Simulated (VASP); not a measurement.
# Gap, carriers and strain in CSO, part 11 of 11

Wanted: where the band edges of CSO lie, how heavy the carriers are and how strain moves the gap. The start is a computed cell from the Materials Project.

VASP 6.6.1, plane waves and PAW; the level of theory is named at each step.

So far. Step 24 (Bands of the strained cell): The path shows an indirect gap of 4.91 eV (valence top at Z, conduction bottom between Γ and Y). The least direct gap is 4.98 eV. Step 26 (Orbitals for bands with HSE06): At this level the gap is 4.95 eV on the k-mesh of the self-consistent run, which can miss the band edges.

## 27. Bands with HSE06

This step: HSE06; plane waves and PAW (C, S, O) (VASP 6.6.1).

A quarter of screened exact exchange corrects much of the semilocal gap error; its cost forces a coarser mesh.

INCAR reads:

```
SYSTEM = CSO
PREC = Accurate
ENCUT = 520
EDIFF = 1E-06
NELM = 100
ISMEAR = 0
SIGMA = 0.02
LREAL = .FALSE.
ALGO = Normal
LHFCALC = .TRUE.
AEXX = 0.25
GGA = PE
HFSCREEN = 0.2
LASPH = .TRUE.
NBANDS = 14
PRECFOCK = Fast
LORBIT = 11
LWAVE = .FALSE.
LCHARG = .FALSE.
KPAR = 4
ISIF = 2
```

POSCAR reads:

```
CSO
1.0
    2.6007160000     -3.6278610000      0.0000000000
    2.6007160000      3.6278610000      0.0000000000
   -0.9309900000      0.0000000000      4.1416230000
C S O
1 1 1
Direct
    0.5803402995      0.5803402995      0.2484106748
    0.3135718326      0.3135718326      0.9962053842
    0.7818988679      0.7818988679      0.4386629410
```

KPOINTS reads:

```
Automatic mesh
0
Gamma
4 4 4
0 0 0
```

KPOINTS_OPT reads:

```
Line mode
8
Line-mode
Reciprocal
  0.00000000   0.00000000   0.00000000 GAMMA
  0.37847676   0.37847676  -0.54599140 Y

  0.37847676   0.37847676  -0.54599140 Y
  0.43642187   0.43642187  -0.47724065 F

  0.43642187   0.43642187  -0.47724065 F
  0.32053166   0.32053166   0.38525784 H

  0.32053166   0.32053166   0.38525784 H
  0.00000000   0.00000000   0.50000000 Z

  0.00000000   0.00000000   0.50000000 Z
  0.50000000  -0.50000000   0.50000000 I

  0.50000000  -0.50000000   0.50000000 I
  0.56357813  -0.43642187   0.47724065 F1

  0.67946834  -0.32053166  -0.38525784 H1
  0.62152324  -0.37847676  -0.45400860 Y1

  0.62152324  -0.37847676  -0.45400860 Y1
  0.50000000  -0.50000000   0.00000000 X

  0.50000000  -0.50000000   0.00000000 X
  0.00000000   0.00000000   0.00000000 GAMMA

  0.00000000   0.00000000   0.00000000 GAMMA
  0.50000000   0.00000000  -0.50000000 N

  0.50000000   0.00000000   0.00000000 M
  0.00000000   0.00000000   0.00000000 GAMMA
```

Potentials, in the order of the species: C, S and O (PBE family, release 64).

The run starts from files that an earlier step left in the folder.

Started as:

```console
$ mpirun -np 4 vasp_std
```

The log of the run:

```text
[banner, memory and clock lines left out]
running    4 mpi-ranks, on    1 nodes
 distrk:  each k-point on    1 cores,    4 groups
 distr:  one band on    1 cores,    1 groups

 POSCAR found type information on POSCAR C S O
 POSCAR found :  3 types and       3 ions
 LDA part: xc-table for (Slater+PW92), standard interpolation
 found WAVECAR, reading the header
 POSCAR, INCAR and KPOINTS ok, starting setup
 FFT: planning ... GRIDC
 FFT: planning ... GRID_SOFT
 FFT: planning ... GRID
 reading WAVECAR
 the WAVECAR file was read successfully
 initial charge from wavefunction
 entering main loop
       N       E                     dE             d eps       ncg     rms          rms(c)
DAV:   1    -0.243335201824E+02   -0.24334E+02   -0.34221E-01   702   0.592E+00    0.203E+00
DAV:   2    -0.243270196831E+02    0.65005E-02   -0.28389E-02   768   0.148E+00    0.129E+00
DAV:   3    -0.243258613740E+02    0.11583E-02   -0.77565E-03   798   0.780E-01    0.734E-01
DAV:   4    -0.243257480662E+02    0.11331E-03   -0.10952E-03   828   0.267E-01    0.491E-01
DAV:   5    -0.243255797398E+02    0.16833E-03   -0.40010E-04   798   0.186E-01    0.283E-01
DAV:   6    -0.243255758918E+02    0.38480E-05   -0.64680E-05   786   0.662E-02    0.157E-01
DAV:   7    -0.243255664680E+02    0.94238E-05   -0.53854E-06   756   0.295E-02    0.911E-02
DAV:   8    -0.243255649567E+02    0.15113E-05   -0.35768E-06   738   0.160E-02    0.517E-02
DAV:   9    -0.243255643823E+02    0.57439E-06   -0.74075E-07   354   0.934E-03
   1 F= -.24325564E+02 E0= -.24325564E+02  d E =-.142132E-24
 Start KPOINTS_OPT (optional k-point list driver)
k-point batch [1-24\88]
       N       E                     dE             ncg
DAV:   1    -0.161862243550E+04   -0.12545E+05      672
DAV:   2    -0.403511591337E+04   -0.24165E+04      902
DAV:   3    -0.427472162645E+04   -0.23961E+03      798
DAV:   4    -0.427928069970E+04   -0.45591E+01      852
DAV:   5    -0.427933241959E+04   -0.51720E-01      924
DAV:   6    -0.427933338338E+04   -0.96379E-03      930
DAV:   7    -0.427933340764E+04   -0.24254E-04      918
DAV:   8    -0.427933340828E+04   -0.63837E-06      684
[...]
k-point batch [73-88\88]
       N       E                     dE             ncg
DAV:   1     0.103477448861E+04   -0.44064E+04      448
DAV:   2    -0.700662528568E+03   -0.17354E+04      608
DAV:   3    -0.877743507942E+03   -0.17708E+03      550
DAV:   4    -0.881404404033E+03   -0.36609E+01      568
DAV:   5    -0.881445316311E+03   -0.40912E-01      610
DAV:   6    -0.881446047225E+03   -0.73091E-03      610
DAV:   7    -0.881446064520E+03   -0.17295E-04      604
DAV:   8    -0.881446064964E+03   -0.44454E-06      476
```

Elapsed: 3.2 min, on 4 MPI ranks of Intel Xeon 6975P-C (Granite Rapids), shared host; peak memory 1.4 GiB; 11 min of CPU time.

Parts of OUTCAR (step 27):

```text
   k-points           NKPTS =     24   k-points in BZ     NKDIM =     64   number of bands    NBANDS=     14

   NELECT =      16.0000    total number of electrons

  exchange ACFDT corr.  =         0.00000000  see jH, gK, PRB 81, 115126

 E-fermi :  -3.4725

 k-point     1 :       0.0000    0.0000    0.0000
  band No.  band energies     occupation
    ...
      4      -8.3597      2.00000
      5      -8.2838      2.00000
      6      -8.0773      2.00000
      7      -3.7891      2.00000
      8      -3.6707      2.00000
      9       2.6920      0.00000
     10       2.7489      0.00000
     11       3.2381      0.00000
     12       6.4480      0.00000
     13       9.0597      0.00000
    ...

  Total       -1.1224655     -0.0282207     -0.9764697      0.0000000      0.0000000     -1.1992167
  in kB      -23.0112098     -0.5785404    -20.0182098      0.0000000      0.0000000    -24.5846549
  external PRESSURE =     -14.5359866 kB  Pullay stress =       0.0000000 kB

 POSITION                                       TOTAL-FORCE (eV/Angst)
 -----------------------------------------------------------------------------------
      2.78733      0.00000      1.02882         0.628440      0.000000      0.562703
      0.70357      0.00000      4.12591         0.372284      0.000000      0.338856
      3.65860      0.00000      1.81678        -1.000724      0.000000     -0.901559
 -----------------------------------------------------------------------------------
    total drift:                               -0.000762      0.000000     -0.000026

  FREE ENERGIE OF THE ION-ELECTRON SYSTEM (eV)
  ---------------------------------------------------
  free  energy   TOTEN  =       -24.3255643823 eV

  energy  without entropy=      -24.3255643823  energy(sigma->0) =      -24.32556438

[... 7 parts as in an earlier step ...]

[... 9 further parts left out ...]
```

The k-mesh is coarse for exact exchange; levels may shift by about 0.1 eV on a finer one.

This step gave:

| Item | Value |
| --- | --- |
| SCF cycles | 9 |
| free energy (TOTEN) | -24.33 eV |
| Fermi energy | -3.473 eV |
| pressure | -1.454 GPa |
| least gap on mesh and path | 6.243 eV |
| least direct gap on mesh and path | 6.320 eV |
| conduction bottom at k | 0.1081, 0.1081, -0.1560 |
| least direct gap at k | 0.05407, 0.05407, -0.07800 |

Electronic bands along the path, in eV, zero at the valence-band top; v1 is the highest filled band, c1 the lowest empty one:

```csv
point,v4,v3,v2,v1,c1,c2,c3,c4
Γ,-4.67,-4.46,-0.18,-0.06,6.30,6.36,6.85,10.06
0.57 of the way,-4.82,-4.59,-0.22,-0.10,6.50,6.57,8.69,9.89
Y,-4.97,-4.70,-0.35,-0.31,6.73,6.91,8.90,10.42
0.57 of the way,-4.97,-4.83,-0.43,-0.42,6.90,7.08,9.14,10.41
F,-4.98,-4.88,-0.48,-0.47,7.01,7.18,9.30,10.40
0.57 of the way,-4.87,-4.65,-0.29,-0.12,6.39,6.80,9.06,10.39
H,-4.95,-4.57,-0.21,-0.14,6.50,6.65,8.66,10.47
0.43 of the way,-4.82,-4.74,-0.16,-0.08,6.49,6.76,8.99,10.12
Z,-4.76,-4.73,-0.51,-0.01,6.62,7.10,9.33,10.03
0.43 of the way,-4.83,-4.80,-0.51,-0.19,6.80,7.20,9.72,9.85
I,-4.99,-4.88,-0.54,-0.49,7.07,7.25,9.37,10.35
0.57 of the way,-4.99,-4.88,-0.52,-0.48,7.05,7.23,9.35,10.37
F1,-4.98,-4.88,-0.48,-0.47,7.01,7.18,9.30,10.40
jump to H1,-4.95,-4.57,-0.21,-0.14,6.50,6.65,8.66,10.47
0.43 of the way,-4.96,-4.60,-0.27,-0.21,6.57,6.74,8.72,10.44
Y1,-4.97,-4.70,-0.35,-0.31,6.73,6.91,8.90,10.42
0.43 of the way,-4.91,-4.56,-0.29,-0.28,6.59,6.64,8.81,10.70
X,-4.71,-4.50,-0.23,-0.19,6.28,6.63,8.56,10.51
0.43 of the way,-4.70,-4.48,-0.20,-0.17,6.31,6.44,8.22,9.94
Γ,-4.67,-4.46,-0.18,-0.06,6.30,6.36,6.85,10.06
0.43 of the way,-4.77,-4.47,-0.20,-0.10,6.31,6.41,7.98,9.82
N,-4.83,-4.58,-0.18,-0.06,6.37,6.70,8.62,9.90
jump to M,-4.83,-4.70,-0.42,0.00,6.52,6.90,9.28,10.24
0.43 of the way,-4.76,-4.66,-0.29,-0.06,6.43,6.65,8.05,10.14
Γ,-4.67,-4.46,-0.18,-0.06,6.30,6.36,6.85,10.06
```

Of the projections kept (C, S, O), the largest for each band there; the rest of the weight can lie on other orbitals:

| point | v4 | v3 | v2 | v1 | c1 | c2 | c3 | c4 |
| --- | --- | --- | --- | --- | --- | --- | --- | --- |
| Γ | O 0.67 | S 0.51 | S 0.74 | S 0.72 | C 0.44 | C 0.48 | S 0.67 | S 0.48 |
| Y | O 0.63 | S 0.53 | S 0.68 | S 0.66 | C 0.53 | C 0.55 | S 0.48 | S 0.40 |
| F | O 0.63 | S 0.42 | S 0.67 | S 0.68 | C 0.49 | C 0.50 | S 0.48 | C 0.61 |
| H | O 0.63 | S 0.51 | S 0.67 | S 0.65 | C 0.57 | C 0.60 | S 0.48 | S 0.53 |
| Z | O 0.42 | O 0.66 | S 0.68 | S 0.72 | C 0.49 | C 0.48 | S 0.59 | S 0.42 |
| I | O 0.63 | O 0.39 | S 0.68 | S 0.68 | C 0.49 | C 0.48 | S 0.48 | C 0.69 |

The electronic bands as a text plot (rows in eV, shown from -7.3 to 9.7 only; labels by their first letter):

```
    9.3 |        +++++++     ++++++ ++++                    +
    8.6 |    ++++       +++++           +++++++++       ++++ +
    7.9 |  ++                                    +     +      +
    7.2 | +     +++++++       ++++++++++ +        ++ ++     +  ++
    6.5 |++++++++     ++++++++++++++    +++++++++++++++++++++++++
    5.8 |
    5.1 |
    4.4 |
    3.7 |
    3.0 |
    2.2 |
    1.5 |
    0.8 |
    0.1 |*******      **************    *    ********************
   -0.6 |     **********      ********** ****               **
   -1.3 |
   -2.0 |
   -2.7 |
   -3.4 |
   -4.1 |***                                   *********        *
   -4.9 |********************************************************
   -5.6 |                       ****
   -6.3 |
   -7.0 |********************************************************
         Γ      Y F        H    Z      F|Y    X     Γ     N|M   Γ
```

Force by atom:

| atom | x (eV/Å) | y (eV/Å) | z (eV/Å) | size |
| --- | --- | --- | --- | --- |
| C1 | 0.63 | 0.00 | 0.56 | 0.84 |
| S2 | 0.37 | 0.00 | 0.34 | 0.50 |
| O3 | -1.00 | 0.00 | -0.90 | 1.35 |

At this level the gap is 6.24 eV. The largest force, 1.35 eV/Å, shows that the atoms would still move at this level, mesh and basis.

## 28. Summary of results

* gap, PBEsol: 4.90 eV
* gap with spin-orbit coupling: 4.91 eV
* gap, HSE06 without spin-orbit coupling: 6.24 eV
* electron masses, over edge bands and x, y, z, with spin-orbit coupling: 1.1 to 17 electron masses
* hole masses, over edge bands and x, y, z, with spin-orbit coupling: 3.4 to 42 electron masses
* mean electronic dielectric constant: 2.16

In words: In this Cm structure, which need not be the stable phase, the PBEsol gap is 4.90 eV and indirect; the smallest direct gap is 4.98 eV. Spin-orbit coupling changes the gap by +0.00 eV. HSE06, on a coarser mesh, gives 6.24 eV, 1.34 eV more. The two step lengths give masses within 708 % of each other, so some bands are far from parabolic or cross near the edge, and a single mass describes them poorly. An edge lies off the Cartesian axes of reciprocal space, where x, y and z need not be principal axes, so masses along them can mix longitudinal and transverse values. Stretching all axes by 0.5 % moves the gap by +20 meV. Where a small direct gap sets a mass, a semilocal functional that makes the gap too small makes the mass too light; phonons, excitons and temperature are left out.

[Lines on the potential files, build, host, timing and source positions are cut from VASP's logs without a mark.]

[Logs are printed without paths, hosts, clocks, repeated set-up lines and the standing remarks that a program may print on its own settings, such as how far it seeks lower states.]

[Hosts, paths, dates, database ids (printed as entryN), source tags and the programs' standing remarks are cut or masked in the printed files.]

[In band tables of VASP the shares of atoms and orbitals are scaled to a sum of 1 inside the atoms' spheres.]
